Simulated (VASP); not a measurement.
# Mg₃Sb₂: convergence, density of states

Mg₃Sb₂, P-3m1 (no. 164), 5 atoms in the cell. PBEsol; PAW potentials Sb, Mg (PBE set). VASP 6.6.1.

Wanted: density of states by 0.5 eV bins within 8 %; centre of the states within 12 eV below the valence top within 0.03 eV.

What the run is for: density of states; Accuracy asked: standard; k mesh of the density: 6 × 6 × 3.

POSCAR:
```
Mg3Sb2
1.0
    4.5820000000      0.0000000000      0.0000000000
   -2.2910000000      3.9681284001      0.0000000000
    0.0000000000      0.0000000000      7.2440000000
Sb Mg
2 3
Direct
    0.6666666667      0.3333333333      0.7650000000
    0.3333333333      0.6666666667      0.2350000000
    0.0000000000      0.0000000000      0.0000000000
    0.6666666667      0.3333333333      0.3700000000
    0.3333333333      0.6666666667      0.6300000000
```

The series start from Plane-wave cutoff (eV): 230; k-point mesh: 9 × 9 × 5; Energy points (NEDOS): 2001; Occupations for the DOS: ISMEAR=-5; Electronic threshold (eV): 1e-6; Precision mode (PREC): Accurate. Each series keeps the choices made before it, and each single choice may use up half of a tolerance. Times cover all steps of a run.

## Plane-wave cutoff (eV)

| Plane-wave cutoff (eV) | Density of states by 0.5 eV bins, largest deviation against the largest value | Centre of the states within 12 eV below the valence top (eV) | Time (s) |
|---|---|---|---|
| 160 | 0.32 % | -4.144 | 37 |
| 200 | 0.14 % | -4.160 | 51 |
| 230 | 0.13 % | -4.164 | 57 |
| 260 | 0.038 % | -4.162 | 60 |
| 320 | 0.17 % | -4.168 | 94 |
| 400 | 0.013 % | -4.160 | 108 |
| 450 (reference) | 0 % | -4.161 | 118 |

Chosen: 200, the loosest value from which every tighter one stays within half of the tolerance.

## k-point mesh

| k-point mesh | Density of states by 0.5 eV bins, largest deviation against the largest value | Centre of the states within 12 eV below the valence top (eV) | Time (s) |
|---|---|---|---|
| 4 × 4 × 2 | 37 % | -4.144 | 34 |
| 5 × 5 × 3 | 32 % | -4.149 | 32 |
| 6 × 6 × 4 | 14 % | -4.154 | 37 |
| 8 × 8 × 4 | 17 % | -4.153 | 39 |
| 9 × 9 × 5 | 7.6 % | -4.160 | 51 |
| 11 × 11 × 6 | 6.8 % | -4.155 | 63 |
| 14 × 14 × 8 | 3.5 % | -4.155 | 93 |
| 16 × 16 × 9 (reference) | 0 % | -4.159 | 96 |

Chosen: 14 × 14 × 8.

## Energy points (NEDOS)

| Energy points (NEDOS) | Density of states by 0.5 eV bins, largest deviation against the largest value | Centre of the states within 12 eV below the valence top (eV) | Time (s) |
|---|---|---|---|
| 301 | 2.2 % | -4.272 | 73 |
| 501 | 0.72 % | -4.208 | 73 |
| 1001 | 0.36 % | -4.166 | 76 |
| 2001 | 0.064 % | -4.155 | 93 |
| 4001 (reference) | 0 % | -4.153 | 89 |

Chosen: 1001.

## Occupations for the DOS

| Occupations for the DOS | Density of states by 0.5 eV bins, largest deviation against the largest value | Centre of the states within 12 eV below the valence top (eV) | Time (s) |
|---|---|---|---|
| ISMEAR=-5 | 0 % | -4.166 | 76 |
| ISMEAR=-4 | 0 % | -4.166 | 82 |
| ISMEAR=0 SIGMA=0.05 | 6.6 % | -4.142 | 84 |
| ISMEAR=0 SIGMA=0.1 | 5.7 % | -4.143 | 80 |
| ISMEAR=-15 SIGMA=0.025 | 0 % | -4.166 | 112 |

Chosen: ISMEAR=-5; no other choice that stays within half of the tolerance saves 30 % of the time.

## Electronic threshold (eV)

| Electronic threshold (eV) | Density of states by 0.5 eV bins, largest deviation against the largest value | Centre of the states within 12 eV below the valence top (eV) | Time (s) |
|---|---|---|---|
| 0.001 | 0.23 % | -4.183 | 95 |
| 0.0001 | 0.077 % | -4.164 | 83 |
| 1e-5 | 0 % | -4.166 | 92 |
| 1e-6 (reference) | 0 % | -4.166 | 76 |

Chosen: 0.0001.

## Precision mode (PREC)

| Precision mode (PREC) | Density of states by 0.5 eV bins, largest deviation against the largest value | Centre of the states within 12 eV below the valence top (eV) | Time (s) |
|---|---|---|---|
| Normal | 0.038 % | -4.164 | 48 |
| Accurate (reference) | 0 % | -4.164 | 83 |

Chosen: Normal.

## All choices together

| Input | Density of states by 0.5 eV bins, largest deviation against the largest value | Centre of the states within 12 eV below the valence top (eV) | Time (s) |
|---|---|---|---|
| defaults for smearing, thresholds and mesh (naive) | 54 % | -4.142 | 27 |
| chosen settings | 3.4 % | -4.164 | 48 |
| reference settings throughout | 0 % | -4.154 | 353 |

The tolerance is met.

## The input

INCAR.step1:
```
GGA = PS
ISMEAR = 0
SIGMA = 0.03
LWAVE = False
LCHARG = True
NBANDS = 30
PREC = Normal
LASPH = True
LREAL = False
ALGO = Normal
EDIFF = 1E-4
NELM = 120
GGA_COMPAT = False
ENCUT = 200
EFERMI = MIDGAP
```

INCAR.step2, as INCAR.step1 but for:
```
- ISMEAR = 0
- SIGMA = 0.03
- LCHARG = True
+ ISMEAR = -5
+ LCHARG = False
+ NEDOS = 1001
+ LORBIT = 11
+ EMIN = -12.6262
+ EMAX = 12.3738
+ ICHARG = 11
```

KPOINTS.step1:
```
k-points
0
Gamma
  6 6 3
```

KPOINTS.step2:
```
Automatic mesh
0
Gamma
  14 14 8
  0 0 0
```

Commands (each step's output is kept before the next begins):
```
cat potpaw_PBE.64/Sb/POTCAR potpaw_PBE.64/Mg/POTCAR > POTCAR
cp INCAR.step1 INCAR
cp KPOINTS.step1 KPOINTS
mpirun -np 1 vasp_std > vasp.out
cp INCAR.step2 INCAR
cp KPOINTS.step2 KPOINTS
mpirun -np 1 vasp_std > vasp.out
```

The chosen input took VASP 6.6.1 48 s on 1 core (Intel Xeon Platinum 8259CL @ 2.50GHz (Skylake/Cascade Lake)), a shared host.

## An input that fails: tetrahedra on too few k points

VASP's message: IBZKPT: tetrahedron method fails for NKPT<4. NKPT = 1.

k mesh: 9 × 9 × 5 becomes 1 × 1 × 1.

Changes against the starting input:
```
(step 2)
- NELM = 120
+ NELM = 51
```
